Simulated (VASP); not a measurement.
# SbAs (R-3m) in VASP: single point with PBEsol

Aim: the single point of SbAs with PBEsol.

Program: VASP 6.6.1. These are calculated values, not measurements. Logs are shortened: lines on timing, memory, paths and dates and some standing lists are left out, and cuts for length are marked.

### 1 The undisturbed crystal

Symmetry: R-3m, No. 166, trigonal system. Conventional cell: a = 4.025 Å, b = 4.025 Å, c = 10.837 Å, α = 90.00°, β = 90.00°, γ = 120.00°. Around Sb (site symmetry -3m) lie 6 As at 2.94 Å. Around As (site symmetry -3m) lie 6 Sb at 2.94 Å.

Measurements of this composition are mostly on another form, of space group No. 160.

### 2 Single point, PBEsol (equal xx and yy strain of +2 %)

INCAR

```
SYSTEM = SbAs
PREC = Accurate
ENCUT = 520
EDIFF = 1E-7
ISMEAR = -1
SIGMA = 0.05
LREAL = .FALSE.
LASPH = .TRUE.
NELM = 80
ALGO = Normal
ISIF = 2
LWAVE = .FALSE.
LCHARG = .FALSE.
GGA = PS
NBANDS = 12
```

KPOINTS

```
Automatic mesh
0
G
  11 11 11
  0 0 0
```

POSCAR

```
SbAs
1.0
    2.0530038377      1.1853023183      3.6123300000
   -2.0530038377      1.1853023183      3.6123300000
    0.0000000000     -2.3706046368      3.6123300000
Sb As
1 1
Direct
    0.5000000000      0.5000000000      0.5000000000
    0.0000000000      0.0000000000      0.0000000000
```

Potentials or basis: VASP PAW PBE potentials, release 64 (Sb, As).

On the command line:

```
$ cat potpaw_PBE.64/Sb/POTCAR potpaw_PBE.64/As/POTCAR > POTCAR
$ mpirun -np 1 vasp_std > vasp.out
```

OUTCAR:

```text
SYSTEM = SbAs
   PREC = Accurate
   ENCUT = 520
   EDIFF = 1E-7
   ISMEAR = -1
   LREAL = .FALSE.
   LASPH = .TRUE.
   NELM = 80
   ISIF = 2
   GGA = PS

 ion  position               nearest neighbor table
   1  0.500  0.500  0.500-   2 2.98   2 2.98   2 2.98   2 2.98   2 2.98   2 2.98
   2  0.000  0.000  0.000-   1 2.98   1 2.98   1 2.98   1 2.98   1 2.98   1 2.98

  LATTYP: Found a trigonal (rhomboedric) cell.
 ALAT       =     4.3207284539
 COS(alpha) =     0.5484606825

  Lattice vectors:

 A1 = (   2.0530038377,   1.1853023183,   3.6123300000)
 A2 = (  -2.0530038377,   1.1853023183,   3.6123300000)
 A3 = (   0.0000000000,  -2.3706046368,   3.6123300000)

Analysis of symmetry for initial positions (statically):
=====================================================================
 Subroutine PRICEL returns:
 Original cell was already a primitive cell.

 Routine SETGRP: Setting up the symmetry group for a
 trigonal (rhombohedral) supercell.

 Subroutine GETGRP returns: Found 12 space group operations
 (whereof 12 operations were pure point group operations)
 out of a pool of 12 trial point group operations.

The static configuration has the point symmetry D_3d.

Analysis of symmetry for dynamics (positions and initial velocities):
=====================================================================
 Subroutine PRICEL returns:
 Original cell was already a primitive cell.

 Routine SETGRP: Setting up the symmetry group for a
 trigonal (rhombohedral) supercell.

 Subroutine GETGRP returns: Found 12 space group operations
 (whereof 12 operations were pure point group operations)
 out of a pool of 12 trial point group operations.

The dynamic configuration has the point symmetry D_3d.

 Subroutine INISYM returns: Found 12 space group operations
 (whereof 12 operations are pure point group operations),
 and found     1 'primitive' translations

----------------------------------------------------------------------------------------

                                     Primitive cell

  volume of cell :      52.7421

  direct lattice vectors                    reciprocal lattice vectors
     2.053003838  1.185302318  3.612330000     0.243545575  0.140611103  0.092276545
    -2.053003838  1.185302318  3.612330000    -0.243545575  0.140611103  0.092276545
     0.000000000 -2.370604637  3.612330000     0.000000000 -0.281222206  0.092276545

  length of vectors
     4.320728454  4.320728454  4.320728454     0.295974476  0.295974476  0.295974476

  position of ions in fractional coordinates (direct lattice)
     0.500000000  0.500000000  0.500000000
     0.000000000  0.000000000  0.000000000

  ion indices of the primitive-cell ions
   primitive index   ion index
                 1           1
                 2           2

----------------------------------------------------------------------------------------

 KPOINTS: Automatic mesh

Automatic generation of k-mesh.
 Grid dimensions read from file:
 generate k-points for:   11   11   11

 Generating k-lattice:

  Cartesian coordinates                     Fractional coordinates (reciprocal lattice)
     0.022140507  0.012782828  0.008388777     0.090909091  0.000000000 -0.000000000
    -0.022140507  0.012782828  0.008388777     0.000000000  0.090909091 -0.000000000
     0.000000000 -0.025565655  0.008388777    -0.000000000 -0.000000000  0.090909091

  Length of vectors
     0.026906771  0.026906771  0.026906771

  Shift w.r.t. Gamma in fractional coordinates (k-lattice)
     0.000000000  0.000000000  0.000000000

 Subroutine IBZKPT returns following result:
 ===========================================

 Found    146 irreducible k-points:

 Following reciprocal coordinates:
            Coordinates               Weight
  0.000000  0.000000  0.000000      1.000000
  0.090909  0.000000 -0.000000      6.000000
  0.181818  0.000000 -0.000000      6.000000
  0.272727 -0.000000 -0.000000      6.000000
  0.363636 -0.000000 -0.000000      6.000000
  0.454545  0.000000  0.000000      6.000000
[... 16 lines left out ...]
 -0.272727  0.181818  0.000000     12.000000
 -0.181818  0.181818  0.000000      6.000000
 [... further k-points ...]
   k-points           NKPTS =    146   k-points in BZ     NKDIM =    146   number of bands    NBANDS=     12
   number of dos      NEDOS =    301   number of ions     NIONS =      2
   total plane-waves  NPLWV =  32768
   dimension x,y,z NGX =    32 NGY =   32 NGZ =   32
   dimension x,y,z NGXF=    64 NGYF=   64 NGZF=   64
   ions per type =               1   1
   NGX,Y,Z   is equivalent  to a cutoff of  12.31, 12.31, 12.31 a.u.
   NGXF,Y,Z  is equivalent  to a cutoff of  24.62, 24.62, 24.62 a.u.
 SYSTEM =  SbAs
   PREC   = accura    normal or accurate (medium, high low for compatibility)
   ISTART =      0    job   : 0-new  1-cont  2-samecut
   ICHARG =      2    charge: 1-file 2-atom 10-const
   ISPIN  =      1    spin polarized calculation?
   LNONCOLLINEAR =      F non collinear calculations
   LSORBIT =      F    spin-orbit coupling
   LASPH  =      T    aspherical Exc in radial PAW
   ENCUT  =  520.0 eV  38.22 Ry    6.18 a.u.   8.03  8.03  8.03*2*pi/ulx,y,z
   NELM   =     80;   NELMIN=  2; NELMDL= -5     # of ELM steps
   EDIFF  = 0.1E-06   stopping-criterion for ELM
   LREAL  =      F    real-space projection
   EDIFFG = 0.1E-05   stopping-criterion for IOM
   NSW    =      0    number of steps for IOM
   IBRION =     -1    ionic relax: 0-MD 1-quasi-New 2-CG
   NFREE  =      0    steps in history (QN), initial steepest desc. (CG)
   ISIF   =      2    stress and relaxation
   ISYM   =      2    0-nonsym 1-usesym 2-fastsym
   POTIM  = 0.5000    time-step for ionic-motion
   TEBEG  =    0.0;   TEEND  =   0.0 temperature during run
   PSTRESS=    0.0 pullay stress
   NELECT =      10.0000    total number of electrons
   NUPDOWN=      -1.0000    fix difference up-down
   EMIN   =  10.00;   EMAX   =-10.00  energy-range for DOS
   EFERMI =   0.00;   METHOD = LEGACY
   ISMEAR =    -1;   SIGMA  =   0.05  broadening in eV -4-tet -1-fermi 0-gaus
   EFERMI_NEDOS =   21; number of points for ismear=-14 and -15
   IALGO  =     38    algorithm
   IMIX   =      4    mixing-type and parameters
     AMIX     =   0.40;   BMIX     =  1.00
     AMIX_MAG =   1.60;   BMIX_MAG =  1.00
  volume/ion in A,a.u.               =      26.37       177.96
  Fermi-wavevector in a.u.,A,eV,Ry     =   0.940493  1.777274 12.034726  0.884527
  Thomas-Fermi vector in A             =   2.067910
   LORBIT       =      0    0 simple, 1 ext, 2 COOP (PROOUT), +10 PAW based schemes
   GGA     = PS    functional components
   LHFCALC =     F    Hartree Fock is set to
   AEXX    =    0.0000 exact exchange contribution
   IVDW    =     0    specifies the selected vdW correction
   LEPSILON=     F    determine dielectric tensor
   LRPA    =     F    only Hartree local field effects (RPA)
 non-spin polarized calculation
  energy-cutoff  :      520.00
  volume of cell :       52.74
 maximum number of plane-waves:      1447
   NGX = 17   NGY = 17   NGZ = 17

 number of electron      10.0000000 magnetization

 Free energy of the ion-electron system (eV)
  ---------------------------------------------------
  ext. energy  EPLUGINS =         0.00000000
  ---------------------------------------------------
  free energy    TOTEN  =        -9.50239709 eV

  energy without entropy =       -9.49548535  energy(sigma->0) =       -9.49894122

 E-fermi :   5.7696     XC(G=0):  -9.8362

 val. band max:        5.7431204631   @ k =  -0.4545   0.2727   0.1818
 cond. band min:       5.7802843330   @ k =  -0.1818   0.1818   0.0000
 fundamental gap:      0.0371638699
 Fermi energy:         5.7696352464

 k-point     1 :       0.0000    0.0000    0.0000
  band No.  band energies     occupation
      1      -7.2781      2.00000
      2       0.4377      2.00000
      3       3.6049      2.00000
      4       4.4929      2.00000
      5       4.4929      2.00000
      6       9.2127      0.00000
      7       9.2127      0.00000
      8       9.5538      0.00000
      9      10.6527      0.00000
     10      11.5593      0.00000
     11      11.5593      0.00000
     12      13.4529      0.00000

 k-point     2 :       0.0909    0.0000   -0.0000
  band No.  band energies     occupation
      1      -7.1839      2.00000
      2       0.1126      2.00000
      3       3.6783      2.00000
      4       4.4944      2.00000
      5       4.5683      2.00000
      6       8.7978      0.00000
      7       8.8061      0.00000
      8       9.1092      0.00000
      9      10.8907      0.00000
     10      11.3488      0.00000
     11      11.7712      0.00000
     12      14.0153      0.00000

 k-point     3 :       0.1818    0.0000   -0.0000
  band No.  band energies     occupation
      1      -6.9035      2.00000
      2      -0.6927      2.00000
      3       3.8145      2.00000
      4       4.5152      2.00000
      5       4.7617      2.00000
      6       7.8960      0.00000
      7       7.9687      0.00000
      8       8.2700      0.00000
      9      11.2582      0.00000
     10      11.5563      0.00000
     11      12.3731      0.00000
     12      15.3301      0.00000

 k-point     4 :       0.2727   -0.0000   -0.0000
  band No.  band energies     occupation
      1      -6.4455      2.00000
      2      -1.7167      2.00000
      3       3.9834      2.00000
      4       4.5922      2.00000
      5       4.9866      2.00000
      6       6.9346      0.00000
      7       7.0969      0.00000
      8       7.4419      0.00000
      9      11.6399      0.00000
     10      12.5726      0.00000
     11      13.3170      0.00000
     12      16.9867      0.00000

 k-point     5 :       0.3636   -0.0000   -0.0000
  band No.  band energies     occupation
      1      -5.8331      2.00000
      2      -2.7766      2.00000
      3       4.2357      2.00000
      4       4.7576      2.00000
      5       5.1910      1.99998
      6       6.1045      0.00246
      7       6.3400      0.00002
      8       6.7458      0.00000
      9      12.4827      0.00000
     10      13.8730      0.00000
     11      14.5549      0.00000
     12      16.7868      0.00000
[... 228 lines left out ...]
      1      -4.8655      2.00000
      2      -3.5943      2.00000
      3       2.3835      2.00000
      4       3.4236      2.00000
      5       3.9452      2.00000
      6       7.0281      0.00000
      7       7.6544      0.00000
      8       9.3198      0.00000
      9      12.8726      0.00000
     10      13.8926      0.00000
     11      15.5034      0.00000
     12      16.3969      0.00000

 k-point    22 :      -0.3636    0.1818    0.0000
  band No.  band energies     occupation
      1      -5.1213      2.00000
      2      -3.3102      2.00000
      3       2.2046      2.00000
      4       3.9720      2.00000
      5       4.3857      2.00000
      6       6.4235      0.00000
      7       7.0417      0.00000
      8       9.7707      0.00000
      9      12.6066      0.00000
     10      13.9697      0.00000
     11      14.6578      0.00000
     12      17.1474      0.00000

 k-point    23 :      -0.2727    0.1818    0.0000
  band No.  band energies     occupation
      1      -5.7440      2.00000
      2      -2.5204      2.00000
      3       2.3109      2.00000
      4       4.6692      2.00000
      5       5.0186      2.00000
      6       5.9026      0.13090
      7       6.4466      0.00000
      8      10.0816      0.00000
      9      11.7772      0.00000
     10      12.8046      0.00000
     11      15.5035      0.00000
     12      16.6850      0.00000

 k-point    24 :      -0.1818    0.1818    0.0000
  band No.  band energies     occupation
      1      -6.2895      2.00000
      2      -1.7363      2.00000
      3       2.7303      2.00000
      4       4.9951      2.00000
      5       5.7803      0.89391
      6       5.9188      0.09643
      7       5.9369      0.06812
      8      10.0081      0.00000
      9      11.2872      0.00000
     10      12.0284      0.00000
     11      14.6626      0.00000
     12      15.2584      0.00000

 [... further k-points ...]
[... 5 lines left out ...]
  --------------------------------------------------------------------------------------
  -------------------------------------------------------------------------------------
  Total       -1.6228568     -1.6228568     -2.6689626      0.0000000      0.0000000      0.0000000
  in kB      -49.2984443    -49.2984443    -81.0765960      0.0000000      0.0000000      0.0000000
  external PRESSURE =     -59.8911615 kB  Pullay stress =       0.0000000 kB

 VOLUME and BASIS-vectors are now :
 -----------------------------------------------------------------------------
  energy-cutoff  :      520.00
  volume of cell :       52.74
      direct lattice vectors                 reciprocal lattice vectors
     2.053003838  1.185302318  3.612330000     0.243545575  0.140611103  0.092276545
    -2.053003838  1.185302318  3.612330000    -0.243545575  0.140611103  0.092276545
     0.000000000 -2.370604637  3.612330000     0.000000000 -0.281222206  0.092276545

 POSITION                                       TOTAL-FORCE (eV/Angst)
 -----------------------------------------------------------------------------------
      0.00000     -0.00000      5.41850        -0.000000      0.000000      0.000000
      0.00000      0.00000      0.00000         0.000000      0.000000     -0.000000
 -----------------------------------------------------------------------------------
    total drift:                               -0.000000     -0.000000     -0.000000

  FREE ENERGIE OF THE ION-ELECTRON SYSTEM (eV)
  ---------------------------------------------------
  free  energy   TOTEN  =        -9.5023970863 eV

  energy  without entropy=       -9.4954853513  energy(sigma->0) =       -9.49894122
```

Wall time 34 s (1 thread of Intel Xeon Platinum 8488C (Sapphire Rapids), shared host); peak memory 0.24 GiB.

What came out:

* Free energy: -9.5024 eV
* Pressure: -6.0 GPa
* Band gap on the k mesh: none (metal or under the smearing width)

Caveat: the PAW data sets were made with another functional, which shifts forces and pressure a little. The run has no spin-orbit coupling, so splittings on Sb are missing.
